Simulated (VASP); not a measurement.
Computed with PBE GGA with D3 dispersion (Becke-Johnson damping), VASP's PBE PAW potentials (set 64) (plane waves; VASP 6.6.1). For the first row: Numerical set-up: 520 eV cut-off, 8×8×8 Γ-centred mesh, Gaussian smearing of 0.050 eV, potentials Na_pv Cl.

| system | energy (eV/atom) |
|---|---|
| NaCl (rock salt) | -3.6037 |
| Na atom | -0.2333 |
| Cl atom | -0.3707 |

Atoms are spin-polarised in a large box without symmetry, with the spin fixed by Hund's rule, and may not be in the lowest state of each functional; no zero-point energy is added.

What is the cohesive energy per atom of NaCl?

The references average (1×(-0.2333) + 1×(-0.3707))/2 = -0.3020 eV, so the cohesive energy is -0.3020 − (-3.6037) = 3.302 eV/atom. Measured: 3.340 eV/atom at 0 K (as given by Daniel Mejia-Rodriguez et al., Physical Review B (2018), arXiv:1807.09216; static lattice: zero-point vibration energy added).
